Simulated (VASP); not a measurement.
# InBi (P4/nmm) in VASP: settings compared

InBi is run at these levels: PBEsol+D3(BJ), PBEsol; tasks: single point.

Everything below comes from runs of VASP 6.6.1. Logs are shortened: lines on timing, memory, paths and dates and some standing lists are left out, and cuts for length are marked.

## 1. The cell of the first run

Symmetry: P4/nmm, No. 129, tetragonal system. Conventional cell: a = 4.936 Å, b = 4.936 Å, c = 4.493 Å, α = 90.00°, β = 90.00°, γ = 90.00°. Within 4.1 Å of In (site symmetry -4m2) lie 8 Bi at 3.13 to 3.56 Å and 4 In at 3.49 Å. Within 4.1 Å of Bi (site symmetry 4mm) lie 8 In at 3.13 to 3.56 Å and 4 Bi at 3.55 Å.

## 2. Single point, PBEsol+D3(BJ)

Contents of INCAR:

```
ALGO     = Normal         # electronic algorithm
EDIFF    = 1E-6           # SCF threshold, eV
ENCUT    = 520            # plane-wave cutoff, eV
GGA      = PS             # functional
ISIF     = 2              # what is computed and relaxed
ISMEAR   = -1             # smearing method
IVDW     = 12             # dispersion correction
LASPH    = T              # aspherical terms in the spheres
LCHARG   = F              # write CHGCAR
LREAL    = F              # projectors in reciprocal space
LWAVE    = F              # write WAVECAR
NBANDS   = 36             # bands
NELM     = 80             # most SCF steps
PREC     = Accurate       # precision mode
SIGMA    = 0.15           # smearing width, eV
```

Contents of KPOINTS:

```
Automatic mesh
0
Gamma
  6 6 6
  0.5 0.5 0.5
```

Contents of POSCAR:

```
InBi
1.0
    4.9357155027      0.0000000000      0.0000000000
    0.0000000000      4.9357155027      0.0000000000
    0.0000000000      0.0000000000      4.4927293394
In Bi
2 2
Direct
    0.0000000000      0.0000000000      0.0000000000
    0.5000000000      0.5000000000      0.0000000000
    0.0000000000      0.5000000000      0.4277987277
    0.5000000000      0.0000000000      0.5722012723
```

Potentials or basis: VASP PAW PBE potentials, release 64 (In_d, Bi_d).

Run with:

```bash
cat potpaw_PBE.64/In_d/POTCAR potpaw_PBE.64/Bi_d/POTCAR > POTCAR
mpirun -np 1 vasp_std > vasp.out
```

OUTCAR:

```text
EDIFF = 1E-6
   ENCUT = 520
   GGA = PS
   ISIF = 2
   ISMEAR = -1
   IVDW = 12
   LASPH = T
   LREAL = F
   NELM = 80
   PREC = Accurate
 IVDW          = 12

 ion  position               nearest neighbor table
   1  0.000  0.000  0.000-   3 3.13   4 3.13   3 3.13   4 3.13   2 3.49   2 3.49   2 3.49   2 3.49
                             4 3.56   4 3.56   3 3.56   3 3.56
   2  0.500  0.500  0.000-   3 3.13   4 3.13   4 3.13   3 3.13   1 3.49   1 3.49   1 3.49   1 3.49
                             4 3.56   4 3.56   3 3.56   3 3.56
   3  0.000  0.500  0.428-   1 3.13   2 3.13   1 3.13   2 3.13   4 3.55   4 3.55   4 3.55   4 3.55
                             2 3.56   1 3.56   2 3.56   1 3.56
   4  0.500  0.000  0.572-   1 3.13   2 3.13   2 3.13   1 3.13   3 3.55   3 3.55   3 3.55   3 3.55
                             1 3.56   2 3.56   1 3.56   2 3.56

  LATTYP: Found a simple tetragonal cell.
 ALAT       =     4.9357155027
 C/A-ratio  =     0.9102488458

  Lattice vectors:

 A1 = (   4.9357155027,   0.0000000000,   0.0000000000)
 A2 = (   0.0000000000,   4.9357155027,   0.0000000000)
 A3 = (   0.0000000000,   0.0000000000,   4.4927293394)

Analysis of symmetry for initial positions (statically):
=====================================================================
 Subroutine PRICEL returns:
 Original cell was already a primitive cell.

 Routine SETGRP: Setting up the symmetry group for a
 simple tetragonal supercell.

 Subroutine GETGRP returns: Found 16 space group operations
 (whereof  8 operations were pure point group operations)
 out of a pool of 16 trial point group operations.

The static configuration has the point symmetry D_2d.
 The point group associated with its full space group is D_4h.

Analysis of symmetry for dynamics (positions and initial velocities):
=====================================================================
 Subroutine PRICEL returns:
 Original cell was already a primitive cell.

 Routine SETGRP: Setting up the symmetry group for a
 simple tetragonal supercell.

 Subroutine GETGRP returns: Found 16 space group operations
 (whereof  8 operations were pure point group operations)
 out of a pool of 16 trial point group operations.

The dynamic configuration has the point symmetry D_2d.
 The point group associated with its full space group is D_4h.

 Subroutine INISYM returns: Found 16 space group operations
 (whereof  8 operations are pure point group operations),
 and found     1 'primitive' translations

----------------------------------------------------------------------------------------

                                     Primitive cell

  volume of cell :     109.4487

  direct lattice vectors                    reciprocal lattice vectors
     4.935715503  0.000000000  0.000000000     0.202604870  0.000000000  0.000000000
     0.000000000  4.935715503  0.000000000     0.000000000  0.202604870  0.000000000
     0.000000000  0.000000000  4.492729339     0.000000000  0.000000000  0.222581848

  length of vectors
     4.935715503  4.935715503  4.492729339     0.202604870  0.202604870  0.222581848

  position of ions in fractional coordinates (direct lattice)
     0.000000000  0.000000000  0.000000000
     0.500000000  0.500000000  0.000000000
     0.000000000  0.500000000  0.427798728
     0.500000000  0.000000000  0.572201272

  ion indices of the primitive-cell ions
   primitive index   ion index
                 1           1
                 2           2
                 3           3
                 4           4

----------------------------------------------------------------------------------------

 KPOINTS: Automatic mesh

Automatic generation of k-mesh.
 Grid dimensions read from file:
 generate k-points for:    6    6    6

 Generating k-lattice:

  Cartesian coordinates                     Fractional coordinates (reciprocal lattice)
     0.033767478  0.000000000  0.000000000     0.166666667  0.000000000  0.000000000
     0.000000000  0.033767478  0.000000000     0.000000000  0.166666667  0.000000000
     0.000000000  0.000000000  0.037096975     0.000000000  0.000000000  0.166666667

  Length of vectors
     0.033767478  0.033767478  0.037096975

  Shift w.r.t. Gamma in fractional coordinates (k-lattice)
     0.500000000  0.500000000  0.500000000

 Subroutine IBZKPT returns following result:
 ===========================================

 Found     18 irreducible k-points:

 Following reciprocal coordinates:
            Coordinates               Weight
  0.083333  0.083333  0.083333      8.000000
  0.250000  0.083333  0.083333     16.000000
  0.416667  0.083333  0.083333     16.000000
  0.250000  0.250000  0.083333      8.000000
  0.416667  0.250000  0.083333     16.000000
  0.416667  0.416667  0.083333      8.000000
[... 10 lines left out ...]
  0.416667  0.250000  0.416667     16.000000
  0.416667  0.416667  0.416667      8.000000
   k-points           NKPTS =     18   k-points in BZ     NKDIM =     18   number of bands    NBANDS=     36
   number of dos      NEDOS =    301   number of ions     NIONS =      4
   total plane-waves  NPLWV =  57600
   dimension x,y,z NGX =    40 NGY =   40 NGZ =   36
   dimension x,y,z NGXF=    80 NGYF=   80 NGZF=   72
   ions per type =               2   2
   NGX,Y,Z   is equivalent  to a cutoff of  13.47, 13.47, 13.32 a.u.
   NGXF,Y,Z  is equivalent  to a cutoff of  26.95, 26.95, 26.64 a.u.
 SYSTEM =  unknown system
   PREC   = accura    normal or accurate (medium, high low for compatibility)
   ISTART =      0    job   : 0-new  1-cont  2-samecut
   ICHARG =      2    charge: 1-file 2-atom 10-const
   ISPIN  =      1    spin polarized calculation?
   LNONCOLLINEAR =      F non collinear calculations
   LSORBIT =      F    spin-orbit coupling
   LASPH  =      T    aspherical Exc in radial PAW
   ENCUT  =  520.0 eV  38.22 Ry    6.18 a.u.   9.18  9.18  8.35*2*pi/ulx,y,z
   NELM   =     80;   NELMIN=  2; NELMDL= -5     # of ELM steps
   EDIFF  = 0.1E-05   stopping-criterion for ELM
   LREAL  =      F    real-space projection
   EDIFFG = 0.1E-04   stopping-criterion for IOM
   NSW    =      0    number of steps for IOM
   IBRION =     -1    ionic relax: 0-MD 1-quasi-New 2-CG
   NFREE  =      0    steps in history (QN), initial steepest desc. (CG)
   ISIF   =      2    stress and relaxation
   ISYM   =      2    0-nonsym 1-usesym 2-fastsym
   POTIM  = 0.5000    time-step for ionic-motion
   TEBEG  =    0.0;   TEEND  =   0.0 temperature during run
   PSTRESS=    0.0 pullay stress
   NELECT =      56.0000    total number of electrons
   NUPDOWN=      -1.0000    fix difference up-down
   EMIN   =  10.00;   EMAX   =-10.00  energy-range for DOS
   EFERMI =   0.00;   METHOD = LEGACY
   ISMEAR =    -1;   SIGMA  =   0.15  broadening in eV -4-tet -1-fermi 0-gaus
   EFERMI_NEDOS =   21; number of points for ismear=-14 and -15
   IALGO  =     38    algorithm
   IMIX   =      4    mixing-type and parameters
     AMIX     =   0.40;   BMIX     =  1.00
     AMIX_MAG =   1.60;   BMIX_MAG =  1.00
  volume/ion in A,a.u.               =      27.36       184.65
  Fermi-wavevector in a.u.,A,eV,Ry     =   1.309385  2.474379 23.327038  1.714489
  Thomas-Fermi vector in A             =   2.439987
   LORBIT       =      0    0 simple, 1 ext, 2 COOP (PROOUT), +10 PAW based schemes
   GGA     = PS    functional components
   LHFCALC =     F    Hartree Fock is set to
   AEXX    =    0.0000 exact exchange contribution
   IVDW    =    12    specifies the selected vdW correction
   LEPSILON=     F    determine dielectric tensor
   LRPA    =     F    only Hartree local field effects (RPA)
 non-spin polarized calculation
  energy-cutoff  :      520.00
  volume of cell :      109.45
 maximum number of plane-waves:      2961
 NGX is ok and might be reduce to    40
   NGX = 19   NGY = 19   NGZ = 17

 number of electron      56.0000002 magnetization

 Free energy of the ion-electron system (eV)
  ---------------------------------------------------
  ext. energy  EPLUGINS =         0.00000000
  ---------------------------------------------------
  free energy    TOTEN  =       -14.55994837 eV

  energy without entropy =      -14.40877340  energy(sigma->0) =      -14.48436088

 E-fermi :   8.0716     XC(G=0): -10.6131

 val. band max:        8.0375702057   @ k =   0.2500   0.0833   0.0833
 cond. band min:       8.1504765250   @ k =   0.4167   0.0833   0.4167
 fundamental gap:      0.1129063193
 Fermi energy:         8.0715588007

 k-point     1 :       0.0833    0.0833    0.0833
  band No.  band energies     occupation
      1     -14.7536      2.00000
      2     -14.7176      2.00000
      3     -14.6757      2.00000
      4     -14.6694      2.00000
      5     -14.6591      2.00000
      6     -14.6517      2.00000
[... 28 lines left out ...]
     35      13.5248      0.00000
     36      14.2637      0.00000

 k-point     2 :       0.2500    0.0833    0.0833
  band No.  band energies     occupation
      1     -14.7363      2.00000
      2     -14.7062      2.00000
      3     -14.6792      2.00000
      4     -14.6641      2.00000
      5     -14.6636      2.00000
      6     -14.6509      2.00000
[... 28 lines left out ...]
     35      14.0065      0.00000
     36      14.4025      0.00000

 k-point     3 :       0.4167    0.0833    0.0833
  band No.  band energies     occupation
      1     -14.7081      2.00000
      2     -14.6882      2.00000
      3     -14.6811      2.00000
      4     -14.6773      2.00000
      5     -14.6642      2.00000
      6     -14.6630      2.00000
[... 28 lines left out ...]
     35      13.4798      0.00000
     36      13.7121      0.00000
[... 508 lines left out ...]
 k-point    17 :       0.4167    0.2500    0.4167
  band No.  band energies     occupation
      1     -14.7076      2.00000
      2     -14.6941      2.00000
      3     -14.6827      2.00000
      4     -14.6739      2.00000
      5     -14.6651      2.00000
      6     -14.6586      2.00000
[... 28 lines left out ...]
     35      14.1119      0.00000
     36      14.8285      0.00000

 k-point    18 :       0.4167    0.4167    0.4167
  band No.  band energies     occupation
      1     -14.7031      2.00000
      2     -14.6997      2.00000
      3     -14.6779      2.00000
      4     -14.6767      2.00000
      5     -14.6706      2.00000
      6     -14.6691      2.00000
[... 28 lines left out ...]
     35      14.7876      0.00000
     36      14.8123      0.00000

------------------------ aborting loop because EDIFF is reached ----------------------------------------

 Edisp (eV)   -1.84633

 E8    (eV) :    -1.3282

  FORCE on cell =-STRESS in cart. coord.  units (eV):
  Direction    XX          YY          ZZ          XY          YZ          ZX
  --------------------------------------------------------------------------------------
  -------------------------------------------------------------------------------------
  Total      -0.04539    -0.04539    -0.04742     0.00000    -0.00000     0.00000
  in kB      -0.66445    -0.66445    -0.69414     0.00000    -0.00000     0.00000
  external pressure =       -0.67 kB  Pullay stress =        0.00 kB

 VOLUME and BASIS-vectors are now :
 -----------------------------------------------------------------------------
  energy-cutoff  :      520.00
  volume of cell :      109.45
      direct lattice vectors                 reciprocal lattice vectors
     4.935715503  0.000000000  0.000000000     0.202604870  0.000000000  0.000000000
     0.000000000  4.935715503  0.000000000     0.000000000  0.202604870  0.000000000
     0.000000000  0.000000000  4.492729339     0.000000000  0.000000000  0.222581848

 POSITION                                       TOTAL-FORCE (eV/Angst)
 -----------------------------------------------------------------------------------
      0.00000      0.00000      0.00000        -0.000000      0.000000      0.000000
      2.46786      2.46786      0.00000         0.000000     -0.000000      0.000000
      0.00000      2.46786      1.92198         0.000000     -0.000000      0.004213
      2.46786      0.00000      2.57075        -0.000000     -0.000000     -0.004213
 -----------------------------------------------------------------------------------
    total drift:                               -0.000000     -0.000000     -0.000000

  FREE ENERGIE OF THE ION-ELECTRON SYSTEM (eV)
  ---------------------------------------------------
  free  energy   TOTEN  =       -16.4062810256 eV

  energy  without entropy=      -16.2551060605  energy(sigma->0) =      -16.33069354
```

Wall time 72 s (1 thread of Intel Xeon 8259CL, shared host); peak memory 0.26 GiB.

Results:

| Quantity | Value |
| --- | --- |
| Free energy | -16.4063 eV |
| Pressure | -0.1 GPa |
| Largest force | 0.004 eV/Å |
| Band gap on the k mesh | zero (bands 28 and 29 overlap by 0.32 eV) |
| Dispersion energy per atom | -0.462 eV |

Forces in eV/Å, atoms in the order of the input:
```
In   0.000  0.000  0.000
In   0.000  0.000  0.000
Bi   0.000  0.000  0.004
Bi   0.000  0.000 -0.004
```

Levels at points of the mesh, in eV from the Fermi level:
```tsv
k point	band 24	band 25	band 26	band 27	band 28	band 29	band 30	band 31	band 32	band 33
(0.08, 0.08, 0.08)	-4.59	-3.64	-2.30	-1.94	-0.13	0.92	1.18	2.68	2.96	3.72
```

Caveat: the PAW data sets were made with another functional, which shifts forces and pressure a little; spin-orbit coupling is left out, which moves the levels of the heavy elements.

## 3. Single point, PBEsol

This run uses another cell than the first one, of 29.36 Å³/atom.

Contents of INCAR:

```
SYSTEM = InBi
ALGO     = Normal         ! electronic algorithm
EDIFF    = 1E-6           ! SCF threshold, eV
ENCUT    = 520            ! plane-wave cutoff, eV
GGA      = PS             ! functional
ISIF     = 2              ! what is computed and relaxed
ISMEAR   = -1             ! smearing method
LASPH    = .True.         ! aspherical terms in the spheres
LCHARG   = .False.        ! write CHGCAR
LREAL    = .False.        ! projectors in reciprocal space
LWAVE    = .False.        ! write WAVECAR
NBANDS   = 36             ! bands
NELM     = 60             ! most SCF steps
PREC     = Accurate       ! precision mode
SIGMA    = 0.15           ! smearing width, eV
```

KPOINTS is that of step 2.

Contents of POSCAR:

```
InBi
1.0
    4.8828469181      0.0000000000      0.0000000000
    0.0000000000      4.8828469181      0.0000000000
    0.0000000000      0.0000000000      4.9258591246
In Bi
2 2
Direct
    0.0000000000      0.0000000000      0.0000000000
    0.5000000000      0.5000000000      0.0000000000
    0.0000000000      0.5000000000      0.3965150262
    0.5000000000      0.0000000000      0.6034849738
```

Potentials or basis: VASP PAW PBE potentials, release 64 (In_d, Bi_d).

Run with:

```bash
cat potpaw_PBE.64/In_d/POTCAR potpaw_PBE.64/Bi_d/POTCAR > POTCAR
mpirun -np 1 vasp_std > vasp.out
```

Run time: 60 s. Hardware: 1 thread of Intel Xeon 8259CL, shared host; peak memory 0.24 GiB.

The run converged. Its results:

| Property | Result |
| --- | --- |
| Free energy | -14.6254 eV |
| Pressure | 0.0 GPa |

Forces on the atoms (eV/Å):
```
In   0.000  0.000  0.000
In   0.000  0.000  0.000
Bi   0.000  0.000  0.002
Bi   0.000  0.000 -0.002
```

Levels at points of the mesh, in eV from the Fermi level:
```tsv
k point	band 26	band 27	band 28	band 29	band 30	band 31
(0.08, 0.08, 0.08)	-1.91	-1.82	-0.25	0.99	1.50	2.44
```

Caveat: the PAW data sets were made with another functional, which shifts forces and pressure a little; spin-orbit coupling is left out, which moves the levels of the heavy elements.
